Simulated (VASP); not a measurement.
# Shielding tensors and field gradients of BaF2 (Frankdicksonite)

Wanted: the shieldings and field gradients at the nuclei of BaF2 (Frankdicksonite). The cell is of the fluorite type, one of the forms listed for this formula, which need not be the common one. The start is a cell from a database of measured crystal structures.

Calculated with VASP 6.6.1; PBE; plane waves and PAW (Ba_sv, F), in the first sound run; inputs show where later runs differ.

Most raw output is cut from this account.

## Step 1: Set-up

Symmetry: Fm-3m, No. 225, cubic system. Conventional cell: a = 6.200 Å, b = 6.200 Å, c = 6.200 Å, α = 90.00°, β = 90.00°, γ = 90.00°. Nearest to Ba lie 8 F at 2.68 Å. Nearest to F lie 4 Ba at 2.68 Å. Farther neighbours and most contacts between anions are not listed.

## Step 2: Ground state

The next steps need an insulator, so the gap is checked first.

Contents of INCAR:

```
SYSTEM = BaF2
PREC = Accurate
ENCUT = 520
EDIFF = 1E-07
NELM = 100
ISMEAR = 0
SIGMA = 0.01
LREAL = .FALSE.
ALGO = Normal
GGA = PE
NBANDS = 18
LORBIT = 11
LWAVE = .FALSE.
LCHARG = .FALSE.
KPAR = 2
```

Contents of POSCAR:

```
BaF2
1.0
    0.0000000000      3.1000500000      3.1000500000
    3.1000500000      0.0000000000      3.1000500000
    3.1000500000      3.1000500000      0.0000000000
Ba F
1 2
Direct
    0.0000000000      0.0000000000      0.0000000000
    0.7500000000      0.7500000000      0.7500000000
    0.2500000000      0.2500000000      0.2500000000
```

Contents of KPOINTS:

```
Automatic mesh
0
Gamma
5 5 5
0 0 0
```

The projector-augmented-wave data sets are Ba_sv and F (PBE family, release 64).

Launch:

```bash
mpirun -np 2 vasp_std
```

The job ended after 8 s (2 MPI ranks of Intel Xeon Platinum 8259CL at 2.50GHz (Skylake/Cascade Lake), shared host; peak memory 0.38 GiB).

The gap is read on the k-mesh alone, so it is an upper bound where the band edges lie off the mesh. Harder data sets than Ba_sv exist (the GW ones), and pressures, volumes and forces can shift noticeably with them.

A gap read on the k-mesh alone can miss the band edges.

This step gave:

- free energy (TOTEN): -17.11 eV
- Fermi energy: -1.994 eV
- pressure: 2.354 GPa
- gap on the k-mesh: 6.761 eV
- least direct gap on the k-mesh: 6.839 eV

The cell has a gap of 6.76 eV on this mesh and a pressure of +2.4 GPa, which holds the misfit of the given cell and coordinates with this functional, and any error of cutoff, mesh and data sets. Spin-orbit coupling is left out, which can shift or reorder these edges.

## Step 3: Shielding tensors

This step: chemical shifts by linear response (GIPAW), PBE; plane waves and PAW (Ba_sv, F) (VASP 6.6.1).

LCHIMAG computes the induced currents by linear response. It needs tightly converged orbitals and a cutoff well above the default; LEFG adds the field gradients at no cost.

Contents of INCAR:

```
SYSTEM = BaF2
PREC = Accurate
ENCUT = 560
EDIFF = 1E-09
NELM = 100
ISMEAR = 0
SIGMA = 0.01
LREAL = .FALSE.
ALGO = Normal
GGA = PE
NBANDS = 18
LWAVE = .FALSE.
LCHARG = .FALSE.
KPAR = 2
LCHIMAG = .TRUE.
LEFG = .TRUE.
DQ = 0.001
ICHIBARE = 1
LNMR_SYM_RED = .TRUE.
```

POSCAR is that of step 2.

Contents of KPOINTS:

```
Automatic mesh
0
Gamma
6 6 6
0 0 0
```

Launch:

```bash
mpirun -np 2 vasp_std
```

Run time: 3.3 min. Hardware: 2 MPI ranks; peak memory 0.57 GiB.

Spin-orbit coupling is left out, which changes shieldings on and beside heavy atoms by much.

This step gave:

* Fermi energy: -1.961 eV
* pressure: 2.370 GPa
* gap on the k-mesh: 6.775 eV
* least direct gap on the k-mesh: 6.840 eV

Valence and core; the G = 0 term is that of a spherical sample. NMR shielding, by row:

```
atom  isotropic shielding (ppm)  span (ppm)  skew  isotropic shielding without the G = 0 term (ppm)
 Ba1                       5236           0     -                                              5224
  F2                      154.7           0     -                                             142.6
  F3                      154.7           0     -                                             142.6
```

Ordered as |Vzz| ≥ |Vxx| ≥ |Vyy|, the program's way. Electric field gradients, by row:

```
atom  Vxx (V/Å²)  Vyy (V/Å²)  Vzz (V/Å²)  asymmetry
 Ba1           0           0           0          -
  F2       0.004       0.004      -0.007          -
  F3       0.004       0.004      -0.007          -
```

## Step 4: Another functional, PAW release LDA 64

This step: chemical shifts by linear response (GIPAW), LDA; plane waves and PAW (Ba_sv, F) (VASP 6.6.1).

The functional is changed, to see how much the shieldings depend on it.

Changes to INCAR since step 3:

```diff
@@ -9,3 +9,3 @@
 ALGO = Normal
-GGA = PE
+GGA = CA
 NBANDS = 18
```

POSCAR is that of step 3.

KPOINTS is that of step 3.

The projector-augmented-wave data sets are Ba_sv and F (LDA family, release 64).

Launch:

```bash
mpirun -np 2 vasp_std
```

Run time: 3.3 min. Hardware: 2 MPI ranks; peak memory 0.51 GiB; 6.6 min of CPU time.

Numbers from this step:

```yaml
free_energy_toten: -18.60 eV
fermi_energy: -2.406 eV
pressure: -3.366 GPa
gap_on_the_k_mesh: 6.403 eV
least_direct_gap_on_the_k_mesh: 6.474 eV
```

Valence and core; the G = 0 term is that of a spherical sample. NMR shielding, by row:

```
atom  isotropic shielding (ppm)  span (ppm)  skew  isotropic shielding without the G = 0 term (ppm)
 Ba1                       5142           0     -                                              5129
  F2                      129.1           0     -                                             116.8
  F3                      129.1           0     -                                             116.8
```

Ordered as |Vzz| ≥ |Vxx| ≥ |Vyy|, the program's way. Electric field gradients, by row:

```
atom  Vxx (V/Å²)  Vyy (V/Å²)  Vzz (V/Å²)  asymmetry
 Ba1           0           0           0          -
  F2       0.004       0.004      -0.007          -
  F3       0.004       0.004      -0.007          -
```

Against the first shielding run the largest change is -94.9 ppm, on Ba1.

## Step 5: Summary

This step: chemical shifts by linear response (GIPAW), PBE, LDA; plane waves and PAW (VASP 6.6.1).

No new run; the numbers come from the runs before.

Isotropic shieldings. Cost is wall time times ranks on a shared host. Shieldings by setting:

```
                run  ENCUT (eV)  k mesh  Ba1, Wyckoff letter a (ppm)  F2, Wyckoff letter c (ppm)  cost (core minutes)
first shielding run         560   6x6x6                         5236                       154.7                  6.6
 another functional         560   6x6x6                         5142                       129.1                  6.6
```

## Step 6: Results

- Ba, isotropic shielding: 5236.5 ppm
- F, isotropic shielding: 154.7 ppm

**Reading.** At PBE, in the first shielding run, the isotropic shieldings are Ba 5236.5 ppm; F 154.7 ppm. In the first shielding run all tensors are isotropic to 0.5 ppm, as the cubic site symmetry asks. In the undistorted cell the field gradients vanish by symmetry; what its table shows is numerical noise. Against the first shielding run, the one with another functional moves the shieldings by at most 95 ppm. Shifts were not obtained, since a shift is the shielding of a reference compound, computed alike, less these values. The G = 0 term is the part set by the sample's shape, taken here for a sphere. Spin-orbit effects on the shifts of and near heavy atoms are left out. No finer mesh was run, so convergence in it isn't shown. VASP's guide advises LASPH and NLSPLINE for shieldings, which this input doesn't set; the effect wasn't tested. The cell is of the fluorite type, one of the forms listed for this formula, which need not be the common one.

[Lines on the potential files, build, host, timing and source positions are cut from VASP's logs without a mark.]

[Logs are printed without paths, hosts, clocks, repeated set-up lines and the standing remarks that a program may print on its own settings, such as how far it seeks lower states.]

[Hosts, paths, dates, database ids (printed as entryN), source tags and the programs' standing remarks are cut or masked in the printed files.]
